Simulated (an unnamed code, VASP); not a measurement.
# ZrO2 (Cubic zirconia) in two plane-wave programs, part 2 of 2

Aim: how closely do two programs agree when they are given the same cell, functional and k mesh? The cell is taken from a series of runs on this material, whose earlier steps may have relaxed, scaled, displaced or heated it; both programs get it as it stands.

VASP 6.6.1 and the unnamed code.

So far: Set-up; the unnamed code: zone-centre phonons, r2SCAN.

### Step 3. VASP: zone-centre phonons, r2SCAN

Level of this step: r2SCAN; plane waves and PAW (Zr_sv, O) (VASP).

The same cell, functional and mesh now go to VASP, with its own data sets.

Lines of VASP's logs that name or quote its potential files are left out.

INCAR reads:

```
SYSTEM = ZrO2
PREC = Accurate
ENCUT = 660
EDIFF = 1E-08
NELM = 120
ISMEAR = 0
SIGMA = 0.01
LREAL = .FALSE.
ALGO = Normal
METAGGA = R2SCAN
LASPH = .TRUE.
NBANDS = 18
LORBIT = 11
LWAVE = .FALSE.
LCHARG = .FALSE.
ISIF = 2
IBRION = 6
NFREE = 2
POTIM = 0.015
NSW = 1
GGA_COMPAT = .FALSE.
EFERMI = MIDGAP
LMIXTAU = .TRUE.
KPAR = 2
```

POSCAR reads:

```
ZrO2
1.0
    0.0000000000      2.5445424475      2.5445424475
    2.5445424475      0.0000000000      2.5445424475
    2.5445424475      2.5445424475      0.0000000000
Zr O
1 2
Direct
    0.0000000000      0.0000000000      0.0000000000
    0.2500000000      0.2500000000      0.2500000000
    0.7500000000      0.7500000000      0.7500000000
```

KPOINTS reads:

```
Automatic mesh
0
Gamma
8 8 8
0 0 0
```

PAW data sets: Zr_sv and O (PBE family, release 64).

Command:

```
$ mpirun -np 2 vasp_std
```

Numbers of over 12 decimals in the logs are rounded to 6 here.

What it wrote:

```text
[banner, memory and clock lines left out]
running    2 mpi-ranks, on    1 nodes
 distrk:  each k-point on    1 cores,    2 groups
 distr:  one band on    1 cores,    1 groups

 POSCAR found type information on POSCAR ZrO
 POSCAR found :  2 types and       3 ions
|                                                                             |
|               ----> ADVICE to this user running VASP <----                  |
|                                                                             |
|     You enforced a specific xc type in the INCAR file but a different       |
|     [... a line on the potential file left out ...]
|     I HOPE YOU KNOW WHAT YOU ARE DOING!                                     |
|                                                                             |

 LDA part: xc-table for (None), standard interpolation
 POSCAR, INCAR and KPOINTS ok, starting setup
 FFT: planning ... GRIDC
 FFT: planning ... GRID_SOFT
 FFT: planning ... GRID
 WAVECAR not read
 entering main loop
       N       E                     dE             d eps       ncg     rms          rms(c)
DAV:   1     0.194356662499E+03    0.19436E+03   -0.16970E+04  1044   0.169E+03
DAV:   2    -0.506873463520E+02   -0.24504E+03   -0.23747E+03  1326   0.402E+02
DAV:   3    -0.615901304847E+02   -0.10903E+02   -0.10853E+02  1478   0.807E+01
DAV:   4    -0.618898291265E+02   -0.29970E+00   -0.29922E+00  1516   0.101E+01
DAV:   5    -0.618945718429E+02   -0.47427E-02   -0.47406E-02  1362   0.113E+00    0.250E+01
DAV:   6    -0.451903467939E+02    0.16704E+02   -0.14445E+01  1274   0.382E+01    0.721E+00
DAV:   7    -0.463665413005E+02   -0.11762E+01   -0.19462E+00  1150   0.125E+01    0.449E+00
DAV:   8    -0.471161849888E+02   -0.74964E+00   -0.16616E+00  1058   0.134E+01    0.230E+00
DAV:   9    -0.456733779426E+02    0.14428E+01   -0.78938E-01  1050   0.968E+00    0.117E+00
DAV:  10    -0.458700446029E+02   -0.19667E+00   -0.14667E-01  1052   0.429E+00    0.469E-01
DAV:  11    -0.458710707765E+02   -0.10262E-02   -0.17714E-03  1318   0.475E-01    0.526E-01
DAV:  12    -0.458661738157E+02    0.48970E-02   -0.26392E-02  1120   0.132E+00    0.287E-01
DAV:  13    -0.458657740669E+02    0.39975E-03   -0.31596E-03  1050   0.473E-01    0.477E-02
DAV:  14    -0.458659628478E+02   -0.18878E-03   -0.17833E-04  1064   0.158E-01    0.380E-02
DAV:  15    -0.458660015363E+02   -0.38689E-04   -0.96343E-05  1080   0.114E-01    0.290E-02
DAV:  16    -0.458659946426E+02    0.68938E-05   -0.13605E-05  1058   0.422E-02    0.623E-03
DAV:  17    -0.458659998459E+02   -0.52034E-05   -0.12458E-05  1050   0.343E-02    0.392E-03
DAV:  18    -0.458660042932E+02   -0.44473E-05   -0.22752E-06  1048   0.160E-02    0.807E-04
DAV:  19    -0.458660042097E+02    0.83440E-07   -0.11244E-07  1294   0.267E-03    0.619E-04
DAV:  20    -0.458660041970E+02    0.12777E-07   -0.64796E-09   692   0.949E-04    0.582E-04
DAV:  21    -0.458660042004E+02   -0.33992E-08   -0.63736E-09   786   0.939E-04
   1 F= -.45866004E+02 E0= -.45866004E+02  d E =0.000000E+00
[...]
2 F= -.45865412E+02 E0= -.45865412E+02  d E =0.000000E+00
[...]
3 F= -.45865412E+02 E0= -.45865412E+02  d E =0.000000E+00
[...]
4 F= -.45864760E+02 E0= -.45864760E+02  d E =0.000000E+00
 Finite differences progress:
  Degree of freedom:   2/  2
  Displacement:        1/  2
  Total:               3/  4
 bond charge predicted
       N       E                     dE             d eps       ncg     rms          rms(c)
DAV:   1    -0.458680759862E+02   -0.33162E-02   -0.34544E+00  3420   0.125E+01    0.315E-01
DAV:   2    -0.458669802034E+02    0.10958E-02   -0.38374E-02  3764   0.156E+00    0.176E-01
DAV:   3    -0.458658041247E+02    0.11761E-02   -0.32601E-03  4014   0.642E-01    0.462E-02
DAV:   4    -0.458642087749E+02    0.15953E-02   -0.21768E-03  3420   0.529E-01    0.360E-02
DAV:   5    -0.458647327157E+02   -0.52394E-03   -0.73326E-04  3420   0.314E-01    0.180E-02
DAV:   6    -0.458646916764E+02    0.41039E-04   -0.16901E-04  3424   0.151E-01    0.976E-03
DAV:   7    -0.458647544171E+02   -0.62741E-04   -0.32377E-05  3452   0.623E-02    0.205E-03
DAV:   8    -0.458647590744E+02   -0.46573E-05   -0.46193E-06  3560   0.246E-02    0.974E-04
DAV:   9    -0.458647597147E+02   -0.64030E-06   -0.43679E-07  3598   0.821E-03    0.349E-04
DAV:  10    -0.458647597277E+02   -0.13050E-07   -0.49273E-08  3908   0.257E-03    0.114E-04
DAV:  11    -0.458647597245E+02    0.32437E-08   -0.55901E-09  2138   0.962E-04
   5 F= -.45864760E+02 E0= -.45864760E+02  d E =0.000000E+00
 Finite differences progress:
  Degree of freedom:   2/  2
  Displacement:        2/  2
  Total:               4/  4
```

From OUTCAR (step 3):

```text
ion  position               nearest neighbor table
   1  0.000  0.000  0.000-   2 2.20   3 2.20   3 2.20   3 2.20   3 2.20   2 2.20   2 2.20   2 2.20

  LATTYP: Found a face centered cubic cell.
 ALAT       =     5.0890848950

 Subroutine GETGRP returns: Found 48 space group operations
 (whereof 48 operations were pure point group operations)

The static configuration has the point symmetry O_h .

 Found     29 irreducible k-points:

   k-points           NKPTS =     29   k-points in BZ     NKDIM =     29   number of bands    NBANDS=     18

   dimension x,y,z NGX =    30 NGY =   30 NGZ =   30
   dimension x,y,z NGXF=    60 NGYF=   60 NGZF=   60

   ENCUT  =  660.0 eV  48.51 Ry    6.96 a.u.   7.54  7.54  7.54*2*pi/ulx,y,z

   NELECT =      24.0000    total number of electrons

 k-points in reciprocal lattice and weights: Automatic mesh
   0.00000000  0.00000000  0.00000000       0.002
   0.12500000  0.00000000  0.00000000       0.016
   0.25000000  0.00000000  0.00000000       0.016
   0.37500000  0.00000000  0.00000000       0.016
   0.50000000  0.00000000  0.00000000       0.008
   0.12500000  0.12500000  0.00000000       0.012
   0.25000000  0.12500000  0.00000000       0.047
   0.37500000  0.12500000  0.00000000       0.047
   0.50000000  0.12500000  0.00000000       0.047
[...]
-0.37500000  0.50000000  0.12500000       0.023
  -0.25000000  0.50000000  0.25000000       0.012

 average (electrostatic) potential at core
       1 -81.2419       2 -70.1728       3 -70.1725

 E-fermi :   8.8551

 k-point     1 :       0.0000    0.0000    0.0000
  band No.  band energies     occupation
    ...
      8       1.5963      2.00000
      9       1.6152      2.00000
     10       6.3566      2.00000
     11       6.3682      2.00000
     12       6.3791      2.00000
     13      10.7923      0.00000
     14      10.7935      0.00000
     15      14.0994      0.00000
     16      16.8500      0.00000
     17      16.8987      0.00000
    ...

 k-point     2 :       0.1250    0.0000    0.0000
  band No.  band energies     occupation
    ...
      8       1.7683      2.00000
      9       2.0092      2.00000
     10       6.0063      2.00000
     11       6.0889      2.00000
     12       6.1026      2.00000
     13      11.0640      0.00000
     14      11.0706      0.00000
     15      14.5415      0.00000
     16      16.4134      0.00000
     17      16.6122      0.00000
    ...

 k-point     3 :       0.2500    0.0000    0.0000
  band No.  band energies     occupation
    ...
      8       2.1455      2.00000
      9       3.0135      2.00000
     10       5.2640      2.00000
     11       5.6042      2.00000
     12       5.6055      2.00000
     13      11.4585      0.00000
     14      11.4796      0.00000
     15      14.2476      0.00000
     16      16.1690      0.00000
     17      16.2168      0.00000
    ...

  Total        0.0275481      0.0231559      0.0231559      0.0000000      0.1034076      0.0000000
  in kB        1.3395036      1.1259344      1.1259344      0.0000000      5.0281011      0.0000000
  external PRESSURE =       1.1971241 kB  Pullay stress =       0.0000000 kB

  energy-cutoff  :      660.00
  volume of cell :       32.95
      direct lattice vectors                 reciprocal lattice vectors
     0.000000000  2.544542448  2.544542448    -0.196498982  0.196498982  0.196498982
     2.544542448  0.000000000  2.544542448     0.196498982 -0.196498982  0.196498982
     2.544542448  2.544542448  0.000000000     0.196498982  0.196498982 -0.196498982

 POSITION                                       TOTAL-FORCE (eV/Angst)
 -----------------------------------------------------------------------------------
      0.00000      0.00000      0.00000        -0.039775     -0.000000     -0.000000
      1.25727      1.27227      1.27227         0.165950      0.000000      0.000000
      3.81681      3.81681      3.81681        -0.126175     -0.000000     -0.000000
 -----------------------------------------------------------------------------------
    total drift:                               -0.000399      0.000000      0.000000

  FREE ENERGIE OF THE ION-ELECTRON SYSTEM (eV)
  ---------------------------------------------------
  free  energy   TOTEN  =       -45.8647597245 eV

  energy  without entropy=      -45.8647597245  energy(sigma->0) =      -45.86475972

 Eigenvectors and eigenvalues of the dynamical matrix
 ----------------------------------------------------

   1 f  =   17.245920 THz   108.359310 2PiTHz  575.261964 cm-1    71.323361 meV
             X         Y         Z           dx          dy          dz
      0.000000  0.000000  0.000000     0.000000    0.000000   -0.000000
      1.272271  1.272271  1.272271    -0.011696   -0.707010   -0.000000
      3.816814  3.816814  3.816814     0.011696    0.707010   -0.000000

   2 f  =   17.245920 THz   108.359310 2PiTHz  575.261964 cm-1    71.323361 meV
             X         Y         Z           dx          dy          dz
      0.000000  0.000000  0.000000    -0.000000   -0.000000    0.000000
      1.272271  1.272271  1.272271    -0.000000   -0.000000   -0.707107
      3.816814  3.816814  3.816814     0.000000    0.000000    0.707107

   3 f  =   17.245920 THz   108.359310 2PiTHz  575.261964 cm-1    71.323361 meV
             X         Y         Z           dx          dy          dz
      0.000000  0.000000  0.000000     0.000000    0.000000    0.000000
      1.272271  1.272271  1.272271    -0.707010    0.011696   -0.000000
      3.816814  3.816814  3.816814     0.707010   -0.011696    0.000000

   4 f  =    7.393006 THz    46.451624 2PiTHz  246.604122 cm-1    30.575001 meV
             X         Y         Z           dx          dy          dz
      0.000000  0.000000  0.000000     0.038658    0.499741   -0.089628
      1.272271  1.272271  1.272271    -0.046204   -0.597290    0.107123
      3.816814  3.816814  3.816814    -0.046204   -0.597290    0.107123

   5 f  =    7.393006 THz    46.451624 2PiTHz  246.604122 cm-1    30.575001 meV
             X         Y         Z           dx          dy          dz
      0.000000  0.000000  0.000000    -0.483187    0.063814    0.147403
      1.272271  1.272271  1.272271     0.577504   -0.076270   -0.176176
      3.816814  3.816814  3.816814     0.577504   -0.076270   -0.176176

   6 f  =    7.393006 THz    46.451624 2PiTHz  246.604122 cm-1    30.575001 meV
             X         Y         Z           dx          dy          dz
      0.000000  0.000000  0.000000    -0.155902   -0.073861   -0.479070
      1.272271  1.272271  1.272271     0.186334    0.088278    0.572584
      3.816814  3.816814  3.816814     0.186334    0.088278    0.572584

   7 f/i=    0.003546 THz     0.022282 2PiTHz    0.118290 cm-1     0.014666 meV
             X         Y         Z           dx          dy          dz
      0.000000  0.000000  0.000000     0.173926   -0.825105    0.172288
      1.272271  1.272271  1.272271     0.072760   -0.345175    0.072075
      3.816814  3.816814  3.816814     0.072760   -0.345175    0.072075

   8 f/i=    0.003546 THz     0.022282 2PiTHz    0.118290 cm-1     0.014666 meV
             X         Y         Z           dx          dy          dz
      0.000000  0.000000  0.000000     0.841387    0.180484    0.014970
      1.272271  1.272271  1.272271     0.351987    0.075504    0.006262
      3.816814  3.816814  3.816814     0.351987    0.075504    0.006262

   9 f/i=    0.003546 THz     0.022282 2PiTHz    0.118290 cm-1     0.014666 meV
             X         Y         Z           dx          dy          dz
      0.000000  0.000000  0.000000    -0.050481    0.165406    0.843104
      1.272271  1.272271  1.272271    -0.021118    0.069196    0.352705
      3.816814  3.816814  3.816814    -0.021118    0.069196    0.352705

 ELASTIC MODULI CONTR FROM IONIC RELAXATION (kBar)
 Direction    XX          YY          ZZ          XY          YZ          ZX
 --------------------------------------------------------------------------------
 XX          -0.0000     -0.0000     -0.0000     -0.0000     -0.0000     -0.0000
 YY          -0.0000     -0.0000     -0.0000     -0.0000     -0.0000     -0.0000
 ZZ          -0.0000     -0.0000     -0.0000      0.0000     -0.0000     -0.0000
 XY          -0.0000     -0.0000      0.0000   -237.4341      0.0000     -0.0000
 YZ          -0.0000     -0.0000     -0.0000      0.0000   -237.4341     -0.0000
 ZX          -0.0000     -0.0000     -0.0000     -0.0000     -0.0000   -237.4341
 --------------------------------------------------------------------------------

 total charge
# of ion       s       p       d       tot
------------------------------------------
    1        2.161   6.051   1.237   9.449
    2        1.565   3.573   0.000   5.138
    3        1.565   3.573   0.000   5.138
--------------------------------------------------
tot          5.292  13.197   1.237  19.726

[... 3 further parts left out ...]
```

CONTCAR:

```
ZrO2
   1.00000000000000
     0.0000000000000000    2.5445424475000000    2.5445424475000000
     2.5445424475000000    0.0000000000000000    2.5445424475000000
     2.5445424475000000    2.5445424475000000    0.0000000000000000
  Zr              O
     1     2
Direct
     0.0000000000000000    0.0000000000000000    0.0000000000000000
     0.2529474847265247    0.2470525152734753    0.2470525152734753
     0.7500000000000000    0.7500000000000000    0.7500000000000000
```

Levels, forces or a CONTCAR printed for this step are those of its last displaced cell, not of the structure at rest.

### Step 4. Comparison

Known differences besides the potentials themselves: VASP keeps PBE cores, the unnamed code makes them for the functional; fixed occupations in the unnamed code, narrow Gaussian smearing in VASP; the cutoff is 500 eV in the unnamed code and 660 eV in VASP; VASP uses finite displacements, the unnamed code perturbation theory. Total energies have different zeros and are not compared.

The two programs side by side:

```
                  quantity  unnamed  VASP  difference
optical mode 1 to 3 (cm⁻¹)   240.7  246.6     -2.41 %
optical mode 4 to 6 (cm⁻¹)   573.4  575.3     -0.33 %
```

Modes are paired by rising frequency, not by their patterns, so a pair may set unlike modes beside each other; they are those without the splitting of longitudinal modes.

### Step 5. Results

- r.m.s. difference of the optical zone-centre modes, each program's sorted by frequency (zone-centre phonons, r2SCAN): 4.4 cm⁻¹
- difference in optical mode 1 to 3 (zone-centre phonons, r2SCAN): -2.4 %

**Reading.** The r.m.s. difference of the optical zone-centre modes, each program's sorted by frequency is 4.4 cm⁻¹ (zone-centre phonons, r2SCAN). Among the rows given in per cent, the largest difference of the zone-centre phonons, r2SCAN pair is in optical mode 1 to 3, -2.4 %. 3 further pairs of this series are not shown here. Such differences can come from data sets, numerical settings and the points named under the comparisons, not from the functional's error against experiment.

[Lines on the potential files, build, host, timing and source positions are cut from VASP's logs without a mark.]

[Logs are printed without paths, hosts, clocks, repeated set-up lines and the standing remarks that a program may print on its own settings, such as how far it seeks lower states.]

[Hosts, paths, dates, database ids (printed as entryN), source tags and the programs' standing remarks are cut or masked in the printed files.]

[VASP runs that did not converge can be left out without a line of their own.]
